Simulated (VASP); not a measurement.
# Shielding tensors and field gradients of CaCl2, part 3 of 3

What are the shielding tensors of CaCl2? The cell is of the fluorite type, one of the forms listed for this formula. The start is a computed cell from the Materials Project.

VASP 6.6.1, plane waves and PAW; the level of theory is named at each step.

So far. Step 2 (Ground state): The cell has a gap of 4.75 eV on this mesh and a pressure of -3.4 GPa, which holds the misfit of the given cell and coordinates with this functional, and any error of cutoff, mesh and data sets.

## 3. Shielding tensors (continued)

Level of this step: chemical shifts by linear response (GIPAW), LDA; plane waves and PAW (Ca_sv, Cl) (VASP).

From OUTCAR (step 3):

```text
The static configuration has the point symmetry O_h .

 Found     16 irreducible k-points:

   k-points           NKPTS =     16   k-points in BZ     NKDIM =     16   number of bands    NBANDS=     18

   dimension x,y,z NGX =    30 NGY =   30 NGZ =   30
   dimension x,y,z NGXF=    60 NGYF=   60 NGZF=   60

   ENCUT  =  380.0 eV  27.93 Ry    5.28 a.u.   7.54  7.54  7.54*2*pi/ulx,y,z

   NELECT =      24.0000    total number of electrons

  Total       -1.6366742     -1.6366742     -1.6366742     -0.0000000     -0.0000000      0.0000000
  in kB      -34.7197353    -34.7197353    -34.7197353     -0.0000000     -0.0000000      0.0000000
  external PRESSURE =     -34.7197353 kB  Pullay stress =       0.0000000 kB

  energy-cutoff  :      380.00
  volume of cell :       75.53
      direct lattice vectors                 reciprocal lattice vectors
     0.000000000  3.354971260  3.354971260    -0.149032573  0.149032573  0.149032573
     3.354971260  0.000000000  3.354971260     0.149032573 -0.149032573  0.149032573
     3.354971260  3.354971260  0.000000000     0.149032573  0.149032573 -0.149032573

 POSITION                                       TOTAL-FORCE (eV/Angst)
 -----------------------------------------------------------------------------------
      0.00000      0.00000      0.00000        -0.000000     -0.000000     -0.000000
      5.03246      5.03246      5.03246         0.000000      0.000000     -0.000000
      1.67749      1.67749      1.67749         0.000000     -0.000000      0.000000
 -----------------------------------------------------------------------------------
    total drift:                                0.000000     -0.000000     -0.000000

 Electric field gradients after diagonalization (V/A^2)
 (convention: |V_zz| > |V_xx| > |V_yy|)
----------------------------------------------------------------------
 ion       V_xx      V_yy      V_zz     asymmetry (V_yy - V_xx)/ V_zz
----------------------------------------------------------------------
   1       0.000     0.000    -0.001       0.000
   2      -0.001    -0.001     0.002       0.000
   3      -0.001    -0.001     0.002       0.000
----------------------------------------------------------------------

  ORBITAL MAGNETIC SUSCEPTIBILITY, excluding core contribution
 -------------------------------------------------------------
  Approximate magnetic susceptibility, pGv (10^-6 cm^3/mole)
     1        -46.042970         -0.000000          0.000000
     2          0.000000        -46.042970         -0.000000
     3          0.000000          0.000000        -46.042970
 -------------------------------------------------------------
  Approximate magnetic susceptibility, vGv (10^-6 cm^3/mole)
     1        -37.293266         -0.000000          0.000000
     2          0.000000        -37.293266          0.000000
     3          0.000000          0.000000        -37.293266

  CSA tensor (J. Mason, Solid State Nucl. Magn. Reson. 2, 285 (1993))
  for chemical shielding  (including the isotropic core contribution)

  BDIR labels direction of applied magnetic field (i.e. B0)
  For BDIR==1, B0 along x-axis, etc.
  Induced field listed along cartesian directions for each BDIR
 ------------------------------------------------------------------------------------------
                 EXCLUDING G=0 CONTRIBUTION              INCLUDING G=0 CONTRIBUTION
 ------------------------------------------------------------------------------------------
  ion  BDIR            X           Y           Z                X           Y           Z
          (   iso_shield        span        skew ) (   iso_shield        span        skew )
 ------------------------------------------------------------------------------------------
    1     1    1067.2143      0.0000     -0.0000        1076.3661      0.0000     -0.0000
          2      -0.0000   1067.2143     -0.0000          -0.0000   1076.3661     -0.0000
          3       0.0000      0.0000   1067.2143          -0.0000     -0.0000   1076.3661
          (    1067.2143      0.0000      0.0000 ) (    1076.3661      0.0000      0.0000 )

    2     1     622.9016      0.0000      0.0000         632.0534      0.0000      0.0000
          2       0.0000    622.9016     -0.0000           0.0000    632.0534     -0.0000
          3       0.0000      0.0000    622.9016           0.0000      0.0000    632.0534
          (     622.9016      0.0000      0.0000 ) (     632.0534      0.0000      0.0000 )

    3     1     622.9016      0.0000      0.0000         632.0534      0.0000      0.0000
          2      -0.0000    622.9016     -0.0000          -0.0000    632.0534     -0.0000
          3       0.0000      0.0000    622.9016           0.0000      0.0000    632.0534
          (     622.9016      0.0000      0.0000 ) (     632.0534      0.0000      0.0000 )
 ------------------------------------------------------------------------------------------

[... 3 parts as in an earlier step ...]

[... 2 further parts left out ...]
```

Numbers from this step:

- free energy (TOTEN): -13.95 eV
- Fermi energy: 0.817 eV
- pressure: -3.472 GPa
- gap on the k-mesh: 4.556 eV
- least direct gap on the k-mesh: 4.556 eV

Valence and core; the G = 0 term is that of a spherical sample. NMR shielding, by row:

| atom | isotropic shielding (ppm) | span (ppm) | skew | isotropic shielding without the G = 0 term (ppm) |
| --- | --- | --- | --- | --- |
| Ca1 | 1076 | 0 | - | 1067 |
| Cl2 | 632.1 | 0 | - | 622.9 |
| Cl3 | 632.1 | 0 | - | 622.9 |

Electric field gradients, by row:

```
atom  Vxx (V/Å²)  Vyy (V/Å²)  Vzz (V/Å²)  asymmetry
 Ca1           0           0      -0.001          -
 Cl2      -0.001      -0.001       0.002          -
 Cl3      -0.001      -0.001       0.002          -
```

## 4. Results

```yaml
ca_isotropic_shielding: 1076.4 ppm
cl_isotropic_shielding: 632.1 ppm
```

What this shows: At LDA the isotropic shieldings are Ca 1076.4 ppm; Cl 632.1 ppm. In the first run all tensors are isotropic to 0.5 ppm, as the cubic site symmetry asks. In the undistorted cell the field gradients vanish by symmetry; what its table shows is numerical noise. Shifts were not obtained, since a shift is the shielding of a reference compound, computed alike, less these values. The G = 0 term is the part set by the sample's shape, taken here for a sphere. Semilocal functionals put the empty Ca 3d states too low, a known bias of shieldings near Ca. No finer mesh was run. The cell is of the fluorite type, one of the forms listed for this formula. The given cell is kept, although it stands at -3.5 GPa at LDA and ENCUT = 380 eV, which holds the mismatch of the given cell with this functional and any basis-set error.

What the underlying runs cost (VASP, LDA, CaCl2, 3 atoms), all on 2 MPI ranks of Intel Xeon 6975P-C (Granite Rapids), shared host:

| run | k-mesh | cutoff | wall time |
| --- | --- | --- | --- |
| SCF | 5×5×5 | 400 eV | 2.4 s |
| NMR shieldings and field gradients | 6×6×6 | 380 eV | 91 s |

[Lines on the potential files, build, host, timing and source positions are cut from VASP's logs without a mark.]

[Logs are printed without paths, hosts, clocks, repeated set-up lines and the standing remarks that a program may print on its own settings, such as how far it seeks lower states.]

[Hosts, paths, dates, database ids (printed as entryN), source tags and the programs' standing remarks are cut or masked in the printed files.]
